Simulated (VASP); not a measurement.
# Nb2SnC: cell size against the level of theory, part 3 of 3

Aim: relax Nb2SnC with several functionals and dispersion schemes, and compare the cells. The start is a computed cell from the Materials Project.

VASP 6.6.1, plane waves and PAW; the level of theory is named at each step.

Still holding for the runs below: The k-mesh is coarse for a metal.

So far. Step 3 (Relaxation with PBEsol): It ends at 15.55 Å³/atom, -3.2 % from the start, with -0.02 GPa left. The conventional cell has a = 3.232 and c = 13.752 Å. Step 4 (Relaxation with r2SCAN): It ends at 15.93 Å³/atom, -0.9 % from the start, with 0.03 GPa left. The conventional cell has a = 3.268 and c = 13.778 Å.

### 5. Relaxation with r2SCAN + rVV10

This step: r2SCAN with rVV10; plane waves and PAW (Nb_sv, Sn_d, C) (VASP 6.6.1).

LUSE_VDW switches on a nonlocal correlation term for dispersion.

Contents of INCAR:

```
SYSTEM = Nb2SnC
PREC = Accurate
ENCUT = 560
EDIFF = 1E-06
NELM = 100
ISMEAR = -1
SIGMA = 0.05
LREAL = .FALSE.
ALGO = Normal
METAGGA = R2SCAN
LUSE_VDW = .TRUE.
IVDW_NL = 2
BPARAM = 11.95
CPARAM = 0.0093
LASPH = .TRUE.
NBANDS = 54
LORBIT = 11
LWAVE = .FALSE.
LCHARG = .FALSE.
KPAR = 8
IBRION = 2
NSW = 60
ISIF = 3
EDIFFG = -0.01
```

Contents of POSCAR:

```
Nb2SnC
1.0
    3.2832070688      0.0000000000      0.0000000000
   -1.6416035344      2.8433407275      0.0000000000
    0.0000000000      0.0000000000     13.7686115800
Nb Sn C
4 2 2
Direct
    0.3333333300      0.6666666700      0.0833157100
    0.3333333300      0.6666666700      0.4166842900
    0.6666666700      0.3333333300      0.5833157100
    0.6666666700      0.3333333300      0.9166842900
    0.3333333300      0.6666666700      0.7500000000
    0.6666666700      0.3333333300      0.2500000000
    0.0000000000      0.0000000000      0.0000000000
    0.0000000000      0.0000000000      0.5000000000
```

Contents of KPOINTS:

```
Automatic mesh
0
Gamma
9 9 2
0 0 0
```

The projector-augmented-wave data sets are Nb_sv, Sn_d and C (PBE family, release 64).

Launch:

```console
mpirun -np 8 vasp_std
```

What it wrote:

```text
[banner, memory and clock lines left out]
running    8 mpi-ranks, on    1 nodes
[...]
[... a notice as in an earlier step ...]

|                                                                             |
|               ----> ADVICE to this user running VASP <----                  |
|                                                                             |
|     You have switched on vdW-DFT.                                           |
|     This routine was written and supplied by Jiri Klimes. We recommend      |
|     that you carefully read and cite the following publications:            |
|       J. Klimes, D.R. Bowler, A. Michelides                                 |
|          J. Phys.: Cond Matt. 22 022201 (2010)                              |
|       J. Klimes, D.R. Bowler, A. Michelides                                 |
|          Phys. Rev. B. 83, 195131 (2011)                                    |
|     and references therein.                                                 |
[...]
Total rVV10 correction in eV:      1.5757818    89.6586916
Total rVV10 correction in eV:      1.5757818    89.6586916
Total rVV10 correction in eV:      1.5757818    89.6586916
Total rVV10 correction in eV:      1.5757841    89.6586916
Total rVV10 correction in eV:      1.5757841    89.6586916
Total rVV10 correction in eV:      1.5757841    89.6586916
Total rVV10 correction in eV:      1.5757841    89.6586916
Total rVV10 correction in eV:      1.5757841    89.6586916
Total rVV10 correction in eV:      1.5757841    89.6586916
Total rVV10 correction in eV:      1.5757841    89.6586916
Total rVV10 correction in eV:      1.5757841    89.6586916
   1 F= -.17107561E+03 E0= -.17105944E+03  d E =-.171076E+03
[... from here on, the cycles between the ionic steps are left out ...]
   2 F= -.17097666E+03 E0= -.17096416E+03  d E =0.989532E-01
   3 F= -.17110636E+03 E0= -.17109125E+03  d E =-.307458E-01
   4 F= -.17110636E+03 E0= -.17109128E+03  d E =-.307494E-01
   5 F= -.17110796E+03 E0= -.17109335E+03  d E =-.160143E-02
   6 F= -.17110828E+03 E0= -.17109404E+03  d E =-.192051E-02
   7 F= -.17110828E+03 E0= -.17109405E+03  d E =-.191829E-02
   8 F= -.17110828E+03 E0= -.17109389E+03  d E =0.609380E-05
   9 F= -.17110830E+03 E0= -.17109400E+03  d E =-.161350E-04
[...]
reached required accuracy - stopping structural energy minimisation
```

Run time: 30 min. Hardware: 8 MPI ranks of AMD EPYC 7R43, shared host; peak memory 5.5 GiB; 3.8 h of CPU time.

OUTCAR, selected parts (step 5):

```text
  Total       -0.0334258     -0.0334258     -0.0170681      0.0000000      0.0000000      0.0000000
  in kB       -0.4234246     -0.4234246     -0.2162117      0.0000000      0.0000000      0.0000000
  external PRESSURE =      -0.3543536 kB  Pullay stress =       0.0000000 kB

 POSITION                                       TOTAL-FORCE (eV/Angst)
 -----------------------------------------------------------------------------------
     -0.00000      1.88098      1.13609         0.000000      0.000000      0.006650
     -0.00000      1.88098      5.74354         0.000000      0.000000     -0.006650
      1.62898      0.94049      8.01572        -0.000000     -0.000000      0.006650
      1.62898      0.94049     12.62317        -0.000000     -0.000000     -0.006650
     -0.00000      1.88098     10.31945        -0.000000      0.000000      0.000000
      1.62898      0.94049      3.43982         0.000000      0.000000      0.000000
      0.00000      0.00000      0.00000         0.000000      0.000000      0.000000
      0.00000      0.00000      6.87963         0.000000     -0.000000      0.000000
 -----------------------------------------------------------------------------------
    total drift:                               -0.000024      0.000014     -0.000000

  FREE ENERGIE OF THE ION-ELECTRON SYSTEM (eV)
  ---------------------------------------------------
  free  energy   TOTEN  =      -171.1082976538 eV

  energy  without entropy=     -171.0797062848  energy(sigma->0) =     -171.09400197

[... 2 parts as in an earlier step ...]

[... 2 further parts left out ...]
[key lines of the parts left out:]
E-fermi :  11.5616
```

The steps of the relaxation:

| step | energy less that of the first step (eV) | largest force (eV/Å) | pressure (GPa) | volume (Å³) |
| --- | --- | --- | --- | --- |
| 1 | 0.0000 | 0.3512 | -3.67 | 128.53 |
| 2 | 0.0990 | 0.6069 | 8.74 | 121.81 |
| 3 | -0.0307 | 0.0672 | 0.08 | 126.27 |
| 4 | -0.0307 | 0.0611 | 0.16 | 126.23 |
| 5 | -0.0324 | 0.0167 | 0.10 | 126.35 |
| 6 | -0.0327 | 0.0138 | 0.05 | 126.44 |
| 7 | -0.0327 | 0.0161 | 0.04 | 126.44 |
| 8 | -0.0327 | 0.0050 | -0.12 | 126.52 |
| 9 | -0.0327 | 0.0067 | -0.04 | 126.48 |

| conventional cell, symmetrised | before | after | change |
| --- | --- | --- | --- |
| a (Å) | 3.283 | 3.258 | -0.8 % |
| b (Å) | 3.283 | 3.258 | -0.8 % |
| c (Å) | 13.769 | 13.759 | -0.1 % |
| volume (Å³/atom) | 16.07 | 15.81 | -1.6 % |

The atoms that moved most (Å, as changes of fractional coordinates times the final cell):

| atom | dx | dy | dz | length |
| --- | --- | --- | --- | --- |
| Nb4 | 0.000 | 0.000 | 0.010 | 0.010 |
| Nb3 | 0.000 | 0.000 | -0.010 | 0.010 |
| Nb1 | 0.000 | 0.000 | -0.010 | 0.010 |
| Nb2 | 0.000 | 0.000 | 0.010 | 0.010 |

The relaxed structure:

```xyz
8
Lattice="3.2580 0.0000 0.0000 -1.6290 2.8215 0.0000 0.0000 0.0000 13.7593" Properties=species:S:1:pos:R:3 pbc="T T T"
Nb    0.0000    1.8810    1.1361
Nb    0.0000    1.8810    5.7435
Nb    1.6290    0.9405    8.0157
Nb    1.6290    0.9405   12.6232
Sn    0.0000    1.8810   10.3194
Sn    1.6290    0.9405    3.4398
C     0.0000    0.0000    0.0000
C     0.0000    0.0000    6.8796
```

It ends at 15.81 Å³/atom, -1.6 % from the start, with -0.04 GPa left. The conventional cell has a = 3.258 and c = 13.759 Å. Against plain r2SCAN, the dispersion term moves a by -0.3 % and c by -0.1 %.

### 6. Relaxation with optB88-vdW

This step: optB88-vdW; plane waves and PAW (Nb_sv, Sn_d, C) (VASP 6.6.1).

optB88-vdW pairs nonlocal correlation with a B88-type exchange refitted to the binding of molecular dimers.

Edit INCAR of step 5 so:

```diff
@@ -9,7 +9,7 @@
 ALGO = Normal
-METAGGA = R2SCAN
+GGA = BO
+AGGAC = 0
 LUSE_VDW = .TRUE.
-IVDW_NL = 2
-BPARAM = 11.95
-CPARAM = 0.0093
+PARAM1 = 0.1833333333
+PARAM2 = 0.22
 LASPH = .TRUE.
```

POSCAR is that of step 5.

KPOINTS is that of step 5.

Launch:

```console
mpirun -np 8 vasp_std
```

What it wrote:

```text
[banner, memory and clock lines left out]
running    8 mpi-ranks, on    1 nodes
[...]
[... a notice as in an earlier step ...]

 [... a notice as in an earlier step ...]

 [... a notice as in an earlier step ...]

 LDA part: xc-table for (Slater+PW92), standard interpolation
 POSCAR, INCAR and KPOINTS ok, starting setup
[...]
entering main loop
       N       E                     dE             d eps       ncg     rms          rms(c)
DAV:   1     0.145781662506E+04    0.14578E+04   -0.45029E+04  2716   0.234E+03
DAV:   2     0.190171421845E+03   -0.12676E+04   -0.12348E+04  2592   0.806E+02
DAV:   3    -0.338428703371E+02   -0.22401E+03   -0.21673E+03  3530   0.285E+02
DAV:   4    -0.577451123065E+02   -0.23902E+02   -0.23462E+02  3928   0.837E+01
[...]
DAV:  12    -0.498011375037E+02   -0.19922E-04   -0.19840E-04  3992   0.780E-02    0.240E-02
DAV:  13    -0.498011419806E+02   -0.44769E-05   -0.35289E-05  3640   0.383E-02    0.131E-02
DAV:  14    -0.498011410415E+02    0.93918E-06   -0.47514E-06  2888   0.109E-02
   1 F= -.49801141E+02 E0= -.49783862E+02  d E =-.498011E+02
[... from here on, the cycles between the ionic steps are left out ...]
   2 F= -.49802409E+02 E0= -.49787867E+02  d E =-.126831E-02
   3 F= -.49806449E+02 E0= -.49790618E+02  d E =-.530760E-02
   4 F= -.49809488E+02 E0= -.49795199E+02  d E =-.303981E-02
   5 F= -.49809508E+02 E0= -.49795117E+02  d E =-.305963E-02
   6 F= -.49809507E+02 E0= -.49795087E+02  d E =-.305831E-02
   7 F= -.49809521E+02 E0= -.49794971E+02  d E =-.144457E-04
 trial-energy change:   -0.000014  1 .order   -0.000013   -0.000052    0.000026
 step:   0.5941(harm=  0.5941)  dis= 0.00043  next Energy=   -49.809524 (dE=-0.174E-04)
 reached required accuracy - stopping structural energy minimisation
```

Elapsed: 12 min, on 8 MPI ranks; peak memory 6.4 GiB.

OUTCAR, selected parts (step 6):

```text
  Total       -0.0596309     -0.0596309     -0.0005373      0.0000000      0.0000000      0.0000000
  in kB       -0.7427748     -0.7427748     -0.0066923      0.0000000      0.0000000      0.0000000
  external PRESSURE =      -0.4974140 kB  Pullay stress =       0.0000000 kB

 POSITION                                       TOTAL-FORCE (eV/Angst)
 -----------------------------------------------------------------------------------
     -0.00000      1.89360      1.13633         0.000000     -0.000000     -0.009707
     -0.00000      1.89360      5.76709         0.000000     -0.000000      0.009707
      1.63991      0.94680      8.03975        -0.000000      0.000000     -0.009707
      1.63991      0.94680     12.67051        -0.000000      0.000000      0.009707
     -0.00000      1.89360     10.35513         0.000000      0.000000      0.000000
      1.63991      0.94680      3.45171        -0.000000     -0.000000      0.000000
      3.27982     -0.00000      0.00000        -0.000000      0.000000      0.000000
      3.27982     -0.00000      6.90342        -0.000000      0.000000      0.000000
 -----------------------------------------------------------------------------------
    total drift:                               -0.000025      0.000014     -0.000000

  FREE ENERGIE OF THE ION-ELECTRON SYSTEM (eV)
  ---------------------------------------------------
  free  energy   TOTEN  =       -49.8095214016 eV

  energy  without entropy=      -49.7804209101  energy(sigma->0) =      -49.79497116

[... 2 parts as in an earlier step ...]

[... 2 further parts left out ...]
[key lines of the parts left out:]
E-fermi :  11.1822
```

It ends at 16.08 Å³/atom, +0.1 % from the start, with -0.05 GPa left. The conventional cell has a = 3.280 and c = 13.807 Å.

### 7. Relaxation with AM05

This step: AM05; plane waves and PAW (Nb_sv, Sn_d, C) (VASP 6.6.1).

AM05 is built from the electron gas and the surface model, and does well on lattice constants.

Edit INCAR of step 6 so:

```diff
@@ -9,9 +9,5 @@
 ALGO = Normal
-GGA = BO
-AGGAC = 0
-LUSE_VDW = .TRUE.
-PARAM1 = 0.1833333333
-PARAM2 = 0.22
+GGA = AM
+NBANDS = 54
 LASPH = .TRUE.
-NBANDS = 54
 LORBIT = 11
```

POSCAR is that of step 6.

KPOINTS is that of step 6.

Launch:

```console
mpirun -np 8 vasp_std
```

What it wrote:

```text
[... set-up lines as in an earlier step ...]
 entering main loop
       N       E                     dE             d eps       ncg     rms          rms(c)
DAV:   1     0.142922369072E+04    0.14292E+04   -0.44886E+04  2696   0.233E+03
DAV:   2     0.165033806782E+03   -0.12642E+04   -0.12323E+04  2600   0.801E+02
DAV:   3    -0.575165855140E+02   -0.22255E+03   -0.21519E+03  3534   0.284E+02
DAV:   4    -0.811255060391E+02   -0.23609E+02   -0.23181E+02  3936   0.835E+01
[...]
DAV:  13    -0.738259712067E+02   -0.63499E-05   -0.27517E-05  3680   0.346E-02    0.110E-02
DAV:  14    -0.738259696357E+02    0.15710E-05   -0.21143E-06  2496   0.892E-03    0.364E-03
DAV:  15    -0.738259700680E+02   -0.43228E-06   -0.80001E-07  2016   0.730E-03
   1 F= -.73825970E+02 E0= -.73809373E+02  d E =-.738260E+02
[... from here on, the cycles between the ionic steps are left out ...]
   2 F= -.73397784E+02 E0= -.73388056E+02  d E =0.428186E+00
   3 F= -.73958011E+02 E0= -.73943759E+02  d E =-.132041E+00
   4 F= -.73958100E+02 E0= -.73943894E+02  d E =-.132130E+00
   5 F= -.73958074E+02 E0= -.73943921E+02  d E =-.132104E+00
   6 F= -.73965514E+02 E0= -.73951576E+02  d E =-.743921E-02
   7 F= -.73966846E+02 E0= -.73952862E+02  d E =-.877167E-02
   8 F= -.73966560E+02 E0= -.73952262E+02  d E =0.285743E-03
   9 F= -.73966929E+02 E0= -.73952845E+02  d E =-.826688E-04
[...]
reached required accuracy - stopping structural energy minimisation
```

Run time: 5 min. Hardware: 8 MPI ranks; peak memory 3.1 GiB.

From OUTCAR (step 7):

```text
  Total       -0.0115304     -0.0115304     -0.0170820     -0.0000000      0.0000000      0.0000000
  in kB       -0.1491562     -0.1491562     -0.2209708     -0.0000000      0.0000000      0.0000000
  external PRESSURE =      -0.1730944 kB  Pullay stress =       0.0000000 kB

 POSITION                                       TOTAL-FORCE (eV/Angst)
 -----------------------------------------------------------------------------------
     -0.00000      1.86087      1.13464         0.000000     -0.000000      0.006864
     -0.00000      1.86087      5.74870        -0.000000     -0.000000     -0.006864
      1.61156      0.93044      8.01797        -0.000000      0.000000      0.006864
      1.61156      0.93044     12.63203        -0.000000      0.000000     -0.006864
     -0.00000      1.86087     10.32500         0.000000      0.000000      0.000000
      1.61156      0.93044      3.44167        -0.000000     -0.000000      0.000000
      0.00000      0.00000      0.00000         0.000000     -0.000000      0.000000
      0.00000      0.00000      6.88333         0.000000     -0.000000      0.000000
 -----------------------------------------------------------------------------------
    total drift:                               -0.000024      0.000014     -0.000000

  FREE ENERGIE OF THE ION-ELECTRON SYSTEM (eV)
  ---------------------------------------------------
  free  energy   TOTEN  =       -73.9669286332 eV

  energy  without entropy=      -73.9387608634  energy(sigma->0) =      -73.95284475

[... 2 parts as in an earlier step ...]

[... 2 further parts left out ...]
[key lines of the parts left out:]
E-fermi :  11.6921
```

It ends at 15.48 Å³/atom, -3.6 % from the start, with -0.02 GPa left. The conventional cell has a = 3.223 and c = 13.767 Å.

### 8. Relaxation with PBEsol + D3(BJ)

This step: PBEsol with D3(BJ); plane waves and PAW (Nb_sv, Sn_d, C) (VASP 6.6.1).

A dispersion term adds the long-range attraction that semilocal functionals lack. D3 with Becke-Johnson damping keeps a finite attraction at short range.

Edit INCAR of step 7 so:

```diff
@@ -9,3 +9,4 @@
 ALGO = Normal
-GGA = AM
+GGA = PS
+IVDW = 12
 NBANDS = 54
```

POSCAR is that of step 7.

KPOINTS is that of step 7.

Launch:

```console
mpirun -np 8 vasp_std
```

What it wrote:

```text
[... set-up lines as in an earlier step ...]
 entering main loop
       N       E                     dE             d eps       ncg     rms          rms(c)
[... 15 cycles as in an earlier step ...]
   1 F= -.79842480E+02 E0= -.79825668E+02  d E =-.798425E+02
[... from here on, the cycles between the ionic steps are left out ...]
   2 F= -.78723067E+02 E0= -.78713452E+02  d E =0.111941E+01
   3 F= -.80143195E+02 E0= -.80128545E+02  d E =-.300715E+00
   4 F= -.80143700E+02 E0= -.80129135E+02  d E =-.301219E+00
   5 F= -.80143656E+02 E0= -.80129143E+02  d E =-.301175E+00
   6 F= -.80158047E+02 E0= -.80141328E+02  d E =-.143912E-01
   7 F= -.80160389E+02 E0= -.80142677E+02  d E =-.167333E-01
   8 F= -.80160391E+02 E0= -.80142723E+02  d E =-.167349E-01
   9 F= -.80160203E+02 E0= -.80142428E+02  d E =0.187692E-03
  10 F= -.80160539E+02 E0= -.80142829E+02  d E =-.148740E-03
  11 F= -.80160615E+02 E0= -.80142904E+02  d E =-.753903E-04
 trial-energy change:   -0.000075  1 .order   -0.000076   -0.000130   -0.000022
 step:   1.0233(harm=  1.0233)  dis= 0.00095  next Energy=   -80.160617 (dE=-0.781E-04)
 reached required accuracy - stopping structural energy minimisation
```

The job ended after 5.5 min (8 MPI ranks; peak memory 3.2 GiB; 44 min of CPU time).

Parts of OUTCAR (step 8):

```text
 Edisp (eV)   -4.37932

 Edisp (eV)   -4.37917

  Total      -0.01777    -0.01777     0.01235     0.00000     0.00000     0.00000
  in kB      -0.23642    -0.23642     0.16437     0.00000     0.00000     0.00000
  external pressure =       -0.10 kB  Pullay stress =        0.00 kB

 POSITION                                       TOTAL-FORCE (eV/Angst)
 -----------------------------------------------------------------------------------
     -0.00000      1.84385      1.14397         0.000000     -0.000000     -0.001539
     -0.00000      1.84385      5.67288         0.000000     -0.000000      0.001539
      1.59682      0.92192      7.96081        -0.000000      0.000000     -0.001539
      1.59682      0.92192     12.48972        -0.000000      0.000000      0.001539
     -0.00000      1.84385     10.22527        -0.000000     -0.000000      0.000000
      1.59682      0.92192      3.40842         0.000000     -0.000000      0.000000
      0.00000      0.00000      0.00000         0.000000      0.000000      0.000000
      0.00000      0.00000      6.81685        -0.000000      0.000000      0.000000
 -----------------------------------------------------------------------------------
    total drift:                               -0.000024      0.000014     -0.000000

  FREE ENERGIE OF THE ION-ELECTRON SYSTEM (eV)
  ---------------------------------------------------
  free  energy   TOTEN  =       -80.1606146448 eV

  energy  without entropy=      -80.1251923681  energy(sigma->0) =      -80.14290351

[... 2 parts as in an earlier step ...]

[... 2 further parts left out ...]
[key lines of the parts left out:]
E-fermi :  12.1050
```

Dispersion corrections of this kind ignore metallic screening and tend to overbind metals.

It ends at 15.05 Å³/atom, -6.3 % from the start, with -0.01 GPa left. The conventional cell has a = 3.194 and c = 13.634 Å. Against plain PBEsol, the dispersion term moves a by -1.2 % and c by -0.9 %.

### 9. The cells as a table

This step: relaxed cells at several levels; plane waves and PAW (VASP 6.6.1).

This step runs nothing: it gathers the runs above.

Lengths are those of the conventional cell; cost is the wall time of each run, as given at its step, times its ranks, without the set-up around it. Results by level, by row:

| level | volume (Å³/atom) | change from the start (%) | a (Å) | c (Å) | cost (core minutes) |
| --- | --- | --- | --- | --- | --- |
| LDA | 15.3 | -4.8 | 3.218 | 13.64 | 39.1 |
| PBEsol | 15.55 | -3.2 | 3.232 | 13.75 | 36.4 |
| r2SCAN | 15.93 | -0.9 | 3.268 | 13.78 | 99.9 |
| r2SCAN + rVV10 | 15.81 | -1.6 | 3.258 | 13.76 | 237 |
| optB88-vdW | 16.08 | 0.1 | 3.28 | 13.81 | 93.3 |
| AM05 | 15.48 | -3.6 | 3.223 | 13.77 | 39.9 |
| PBEsol + D3(BJ) | 15.05 | -6.3 | 3.194 | 13.63 | 44.3 |

### 10. Results

| Item | Value |
| --- | --- |
| volume, LDA | 15.30 Å³/atom |
| volume, PBEsol | 15.55 Å³/atom |
| volume, r2SCAN | 15.93 Å³/atom |
| volume, r2SCAN + rVV10 | 15.81 Å³/atom |
| volume, optB88-vdW | 16.08 Å³/atom |
| volume, AM05 | 15.48 Å³/atom |
| volume, PBEsol + D3(BJ) | 15.05 Å³/atom |

What this shows: For Nb2SnC the levels give volumes between 15.05 Å³/atom (PBEsol + D3(BJ)) and 16.08 Å³/atom (optB88-vdW), a spread of 6.8 %, while the cost of the finished runs spans a factor of 6.5. The costs hold the number of ionic steps as well as the price of the functional. Adding rVV10 to r2SCAN changes the volume by -0.7 % (a by -0.3 % and c by -0.1 %). Adding D3(BJ) to PBEsol changes the volume by -3.2 % (a by -1.2 % and c by -0.9 %). Pairwise corrections of the D and TS kind ignore the screening in a metal, so they may overbind here. Within 0.02 Å all end in space group P6_3/mmc; the runs can't lower the symmetry of the start. The k-sampling is coarse for a metal, so the Fermi level, pressures and the shape of the cell carry errors. Each is a single relaxation on the plane waves of the start cell, so larger changes of volume carry a basis-set error that was not tested here. Zero-point and thermal expansion are not included.

[Lines on the potential files, build, host, timing and source positions are cut from VASP's logs without a mark.]

[Logs are printed without paths, hosts, clocks, repeated set-up lines and the standing remarks that a program may print on its own settings, such as how far it seeks lower states.]

[Hosts, paths, dates, database ids (printed as entryN), source tags and the programs' standing remarks are cut or masked in the printed files.]

[A measured line is paired with the nearest computed mode of its activity, which favours agreement.]

[In band tables of VASP the shares of atoms and orbitals are scaled to a sum of 1 inside the atoms' spheres.]
